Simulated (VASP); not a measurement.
# SrCd3 (Fm-3m) in VASP: single point with PBEsol

Aim: the single point of SrCd3 with PBEsol.

Everything below comes from runs of VASP 6.6.1. Logs are shortened: lines on timing, memory, paths and dates and some standing lists are left out, and cuts for length are marked.

### 1 The cell of the first run

Symmetry: Fm-3m, No. 225, cubic system. The conventional cell has a = 7.438 Å, b = 7.438 Å, c = 7.438 Å, α = 90.00°, β = 90.00°, γ = 90.00°. Within 4.2 Å of Sr (site symmetry m-3m) lie 14 Cd at 3.22 to 3.72 Å. Cd (site symmetry -43m) has 4 Sr at 3.22 Å and 10 Cd at 3.22 to 3.72 Å within 4.2 Å. Within 4.2 Å of Cd (site symmetry m-3m) lie 8 Cd at 3.22 Å and 6 Sr at 3.72 Å.

### 2 Single point, PBEsol

Contents of INCAR:

```
SYSTEM = SrCd3
ALGO = Normal
EDIFF = 1E-6
ENCUT = 520
GGA = PS
ISIF = 2
ISMEAR = -1
LASPH = .TRUE.
LCHARG = .TRUE.
LELF = .TRUE.
LREAL = .FALSE.
LVHAR = .TRUE.
LWAVE = .FALSE.
NBANDS = 31
NELM = 100
PREC = Accurate
SIGMA = 0.1
```

Contents of KPOINTS:

```
k-points
0
G
  6 6 6
  0 0 0
```

Contents of POSCAR:

```
SrCd3
1.0
    0.0000000000      3.7187610000      3.7187610000
    3.7187610000      0.0000000000      3.7187610000
    3.7187610000      3.7187610000      0.0000000000
Sr Cd
1 3
Direct
    0.0000000000      0.0000000000      0.0000000000
    0.2500000000      0.2500000000      0.2500000000
    0.7500000000      0.7500000000      0.7500000000
    0.5000000000      0.5000000000      0.5000000000
```

Potentials or basis: VASP PAW PBE potentials, release 64 (Sr_sv, Cd).

On the command line:

```bash
> cat potpaw_PBE.64/Sr_sv/POTCAR potpaw_PBE.64/Cd/POTCAR > POTCAR
> mpirun -np 1 vasp_std > vasp.out
```

OUTCAR:

```text
SYSTEM = SrCd3
   EDIFF = 1E-6
   ENCUT = 520
   GGA = PS
   ISIF = 2
   ISMEAR = -1
   LASPH = .TRUE.
   LREAL = .FALSE.
   NELM = 100
   PREC = Accurate

 ion  position               nearest neighbor table
   1  0.000  0.000  0.000-   3 3.22   3 3.22   3 3.22   2 3.22   3 3.22   2 3.22   2 3.22   2 3.22
                             4 3.72   4 3.72   4 3.72   4 3.72   4 3.72   4 3.72
   2  0.250  0.250  0.250-   1 3.22   1 3.22   1 3.22   1 3.22   4 3.22   4 3.22   4 3.22   4 3.22
                             3 3.72   3 3.72   3 3.72   3 3.72   3 3.72   3 3.72
   3  0.750  0.750  0.750-   4 3.22   4 3.22   4 3.22   1 3.22   4 3.22   1 3.22   1 3.22   1 3.22
                             2 3.72   2 3.72   2 3.72   2 3.72   2 3.72   2 3.72
   4  0.500  0.500  0.500-   2 3.22   2 3.22   2 3.22   2 3.22   3 3.22   3 3.22   3 3.22   3 3.22
                             1 3.72   1 3.72   1 3.72   1 3.72   1 3.72   1 3.72

  LATTYP: Found a face centered cubic cell.
 ALAT       =     7.4375220000

  Lattice vectors:

 A1 = (   0.0000000000,   3.7187610000,   3.7187610000)
 A2 = (   3.7187610000,   0.0000000000,   3.7187610000)
 A3 = (   3.7187610000,   3.7187610000,   0.0000000000)

Analysis of symmetry for initial positions (statically):
[... 5 lines left out ...]
 face centered cubic supercell.

 Subroutine GETGRP returns: Found 48 space group operations
 (whereof 48 operations were pure point group operations)
 out of a pool of 48 trial point group operations.

The static configuration has the point symmetry O_h .

Analysis of symmetry for dynamics (positions and initial velocities):
[... 5 lines left out ...]
 face centered cubic supercell.

 Subroutine GETGRP returns: Found 48 space group operations
 (whereof 48 operations were pure point group operations)
 out of a pool of 48 trial point group operations.

The dynamic configuration has the point symmetry O_h .

 Subroutine INISYM returns: Found 48 space group operations
 (whereof 48 operations are pure point group operations),
 and found     1 'primitive' translations

----------------------------------------------------------------------------------------

                                     Primitive cell

  volume of cell :     102.8549

  direct lattice vectors                    reciprocal lattice vectors
     0.000000000  3.718761000  3.718761000    -0.134453384  0.134453384  0.134453384
     3.718761000  0.000000000  3.718761000     0.134453384 -0.134453384  0.134453384
     3.718761000  3.718761000  0.000000000     0.134453384  0.134453384 -0.134453384

  length of vectors
     5.259122241  5.259122241  5.259122241     0.232880092  0.232880092  0.232880092

  position of ions in fractional coordinates (direct lattice)
     0.000000000  0.000000000  0.000000000
     0.250000000  0.250000000  0.250000000
     0.750000000  0.750000000  0.750000000
     0.500000000  0.500000000  0.500000000

  ion indices of the primitive-cell ions
   primitive index   ion index
                 1           1
                 2           2
                 3           3
                 4           4

----------------------------------------------------------------------------------------

 KPOINTS: k-points

Automatic generation of k-mesh.
 Grid dimensions read from file:
 generate k-points for:    6    6    6

 Generating k-lattice:

  Cartesian coordinates                     Fractional coordinates (reciprocal lattice)
    -0.022408897  0.022408897  0.022408897     0.166666667  0.000000000  0.000000000
     0.022408897 -0.022408897  0.022408897     0.000000000  0.166666667  0.000000000
     0.022408897  0.022408897 -0.022408897     0.000000000  0.000000000  0.166666667

  Length of vectors
     0.038813349  0.038813349  0.038813349

  Shift w.r.t. Gamma in fractional coordinates (k-lattice)
     0.000000000  0.000000000  0.000000000

 Subroutine IBZKPT returns following result:
 ===========================================

 Found     16 irreducible k-points:

 Following reciprocal coordinates:
            Coordinates               Weight
  0.000000  0.000000  0.000000      1.000000
  0.166667  0.000000  0.000000      8.000000
  0.333333  0.000000  0.000000      8.000000
  0.500000  0.000000  0.000000      4.000000
  0.166667  0.166667  0.000000      6.000000
  0.333333  0.166667  0.000000     24.000000
[... 8 lines left out ...]
 -0.333333  0.333333  0.166667     24.000000
 -0.333333  0.500000  0.166667     12.000000
   k-points           NKPTS =     16   k-points in BZ     NKDIM =     16   number of bands    NBANDS=     31
   number of dos      NEDOS =    301   number of ions     NIONS =      4
   total plane-waves  NPLWV =  64000
   dimension x,y,z NGX =    40 NGY =   40 NGZ =   40
   dimension x,y,z NGXF=    80 NGYF=   80 NGZF=   80
   ions per type =               1   3
   NGX,Y,Z   is equivalent  to a cutoff of  12.64, 12.64, 12.64 a.u.
   NGXF,Y,Z  is equivalent  to a cutoff of  25.29, 25.29, 25.29 a.u.
 SYSTEM =  SrCd3
   PREC   = accura    normal or accurate (medium, high low for compatibility)
   ISTART =      0    job   : 0-new  1-cont  2-samecut
   ICHARG =      2    charge: 1-file 2-atom 10-const
   ISPIN  =      1    spin polarized calculation?
   LNONCOLLINEAR =      F non collinear calculations
   LSORBIT =      F    spin-orbit coupling
   LASPH  =      T    aspherical Exc in radial PAW
   ENCUT  =  520.0 eV  38.22 Ry    6.18 a.u.   9.78  9.78  9.78*2*pi/ulx,y,z
   NELM   =    100;   NELMIN=  2; NELMDL= -5     # of ELM steps
   EDIFF  = 0.1E-05   stopping-criterion for ELM
   LREAL  =      F    real-space projection
   EDIFFG = 0.1E-04   stopping-criterion for IOM
   NSW    =      0    number of steps for IOM
   IBRION =     -1    ionic relax: 0-MD 1-quasi-New 2-CG
   NFREE  =      0    steps in history (QN), initial steepest desc. (CG)
   ISIF   =      2    stress and relaxation
   ISYM   =      2    0-nonsym 1-usesym 2-fastsym
   POTIM  = 0.5000    time-step for ionic-motion
   TEBEG  =    0.0;   TEEND  =   0.0 temperature during run
   PSTRESS=    0.0 pullay stress
   NELECT =      46.0000    total number of electrons
   NUPDOWN=      -1.0000    fix difference up-down
   EMIN   =  10.00;   EMAX   =-10.00  energy-range for DOS
   EFERMI =   0.00;   METHOD = LEGACY
   ISMEAR =    -1;   SIGMA  =   0.10  broadening in eV -4-tet -1-fermi 0-gaus
   EFERMI_NEDOS =   21; number of points for ismear=-14 and -15
   IALGO  =     38    algorithm
   IMIX   =      4    mixing-type and parameters
     AMIX     =   0.40;   BMIX     =  1.00
     AMIX_MAG =   1.60;   BMIX_MAG =  1.00
  volume/ion in A,a.u.               =      25.71       173.52
  Fermi-wavevector in a.u.,A,eV,Ry     =   1.251947  2.365836 21.325371  1.567371
  Thomas-Fermi vector in A             =   2.385870
   LORBIT       =      0    0 simple, 1 ext, 2 COOP (PROOUT), +10 PAW based schemes
   GGA     = PS    functional components
   LHFCALC =     F    Hartree Fock is set to
   AEXX    =    0.0000 exact exchange contribution
   IVDW    =     0    specifies the selected vdW correction
   LEPSILON=     F    determine dielectric tensor
   LRPA    =     F    only Hartree local field effects (RPA)
 non-spin polarized calculation
  energy-cutoff  :      520.00
  volume of cell :      102.85
 maximum number of plane-waves:      2790
   NGX = 19   NGY = 19   NGZ = 19

 number of electron      45.9999996 magnetization

 Free energy of the ion-electron system (eV)
  ---------------------------------------------------
  ext. energy  EPLUGINS =         0.00000000
  ---------------------------------------------------
  free energy    TOTEN  =        -6.38691951 eV

  energy without entropy =       -6.32569029  energy(sigma->0) =       -6.35630490

 E-fermi :   2.3970     XC(G=0): -10.2996

 val. band max:        2.3522898345   @ k =  -0.3333   0.1667   0.0000
 cond. band min:       2.4061661799   @ k =   0.1667   0.1667   0.0000
 fundamental gap:      0.0538763454
 Fermi energy:         2.3969876887

 k-point     1 :       0.0000    0.0000    0.0000
  band No.  band energies     occupation
      1     -32.9467      2.00000
      2     -15.0707      2.00000
      3     -15.0707      2.00000
      4     -15.0707      2.00000
      5      -6.6156      2.00000
      6      -6.6156      2.00000
[... 23 lines left out ...]
     30       5.6557      0.00000
     31       8.1299      0.00000

 k-point     2 :       0.1667    0.0000    0.0000
  band No.  band energies     occupation
      1     -32.9464      2.00000
      2     -15.0795      2.00000
      3     -15.0716      2.00000
      4     -15.0716      2.00000
      5      -6.5679      2.00000
      6      -6.5679      2.00000
[... 23 lines left out ...]
     30       6.7477      0.00000
     31       7.1409      0.00000

 k-point     3 :       0.3333    0.0000    0.0000
  band No.  band energies     occupation
      1     -32.9459      2.00000
      2     -15.0967      2.00000
      3     -15.0734      2.00000
      4     -15.0734      2.00000
      5      -6.4974      2.00000
      6      -6.4630      2.00000
[... 23 lines left out ...]
     30       6.9622      0.00000
     31       8.4617      0.00000

 k-point     4 :       0.5000    0.0000    0.0000
  band No.  band energies     occupation
      1     -32.9456      2.00000
      2     -15.1051      2.00000
      3     -15.0743      2.00000
      4     -15.0743      2.00000
      5      -6.4762      2.00000
      6      -6.4762      2.00000
[... 23 lines left out ...]
     30       9.4216      0.00000
     31       9.5179      0.00000

 k-point     5 :       0.1667    0.1667    0.0000
  band No.  band energies     occupation
      1     -32.9463      2.00000
      2     -15.0809      2.00000
      3     -15.0725      2.00000
      4     -15.0725      2.00000
      5      -6.5763      2.00000
      6      -6.5323      2.00000
[... 23 lines left out ...]
     30       6.8754      0.00000
     31       7.3757      0.00000
[... 270 lines left out ...]
     30       9.6101      0.00000
     31       9.8551      0.00000

 k-point    14 :       0.5000    0.3333    0.1667
  band No.  band energies     occupation
      1     -32.9456      2.00000
      2     -15.0968      2.00000
      3     -15.0816      2.00000
      4     -15.0759      2.00000
      5      -6.5369      2.00000
      6      -6.4811      2.00000
[... 23 lines left out ...]
     30       7.0265      0.00000
     31       9.1309      0.00000

 k-point    15 :      -0.3333    0.3333    0.1667
  band No.  band energies     occupation
      1     -32.9454      2.00000
      2     -15.0958      2.00000
      3     -15.0873      2.00000
      4     -15.0771      2.00000
      5      -6.5063      2.00000
      6      -6.4968      2.00000
[... 23 lines left out ...]
     30       8.3700      0.00000
     31       8.9813      0.00000

 k-point    16 :      -0.3333    0.5000    0.1667
  band No.  band energies     occupation
      1     -32.9453      2.00000
      2     -15.0985      2.00000
      3     -15.0846      2.00000
      4     -15.0788      2.00000
      5      -6.5147      2.00000
      6      -6.5026      2.00000
[... 23 lines left out ...]
     30       9.0246      0.00000
     31       9.1135      0.00000

------------------------ aborting loop because EDIFF is reached ----------------------------------------

  FORCE on cell =-STRESS in cart. coord.  units (eV):
  Direction    XX          YY          ZZ          XY          YZ          ZX
  --------------------------------------------------------------------------------------
  -------------------------------------------------------------------------------------
  Total       -0.9923635     -0.9923635     -0.9923635     -0.0000000      0.0000000     -0.0000000
  in kB      -15.4581157    -15.4581157    -15.4581157     -0.0000000      0.0000000     -0.0000000
  external PRESSURE =     -15.4581157 kB  Pullay stress =       0.0000000 kB

 VOLUME and BASIS-vectors are now :
 -----------------------------------------------------------------------------
  energy-cutoff  :      520.00
  volume of cell :      102.85
      direct lattice vectors                 reciprocal lattice vectors
     0.000000000  3.718761000  3.718761000    -0.134453384  0.134453384  0.134453384
     3.718761000  0.000000000  3.718761000     0.134453384 -0.134453384  0.134453384
     3.718761000  3.718761000  0.000000000     0.134453384  0.134453384 -0.134453384

 POSITION                                       TOTAL-FORCE (eV/Angst)
 -----------------------------------------------------------------------------------
      0.00000      0.00000      0.00000         0.000000      0.000000      0.000000
      1.85938      1.85938      1.85938        -0.000000     -0.000000      0.000000
      5.57814      5.57814      5.57814         0.000000      0.000000     -0.000000
      3.71876      3.71876      3.71876         0.000000      0.000000      0.000000
 -----------------------------------------------------------------------------------
    total drift:                               -0.000000      0.000000      0.000000

  FREE ENERGIE OF THE ION-ELECTRON SYSTEM (eV)
  ---------------------------------------------------
  free  energy   TOTEN  =        -6.3869195065 eV

  energy  without entropy=       -6.3256902883  energy(sigma->0) =       -6.35630490
```

Run time: 65 s. Hardware: 1 thread of AMD EPYC 7R43 (Zen 3), shared host; peak memory 0.22 GiB.

Results:

```
Free energy            : -6.3869 eV
Pressure               : -1.5 GPa
Band gap on the k mesh : zero (band 23 reaches 3.14 eV, above the bottom of band 24 at 1.64 eV)
```

Levels at points of the mesh, in eV from the Fermi level:
```
           k point  band 21  band 22  band 23  band 24  band 25  band 26
(0.00, 0.00, 0.00)     0.15     0.15     0.15     0.18     2.43     2.49
(0.50, 0.00, 0.00)    -4.76    -0.26    -0.26     0.27     1.82     2.65
(0.50, 0.50, 0.00)    -4.06    -2.37    -0.76    -0.76     1.62     3.28
```

Caveat: the PAW data sets were made with another functional, which shifts forces and pressure a little.
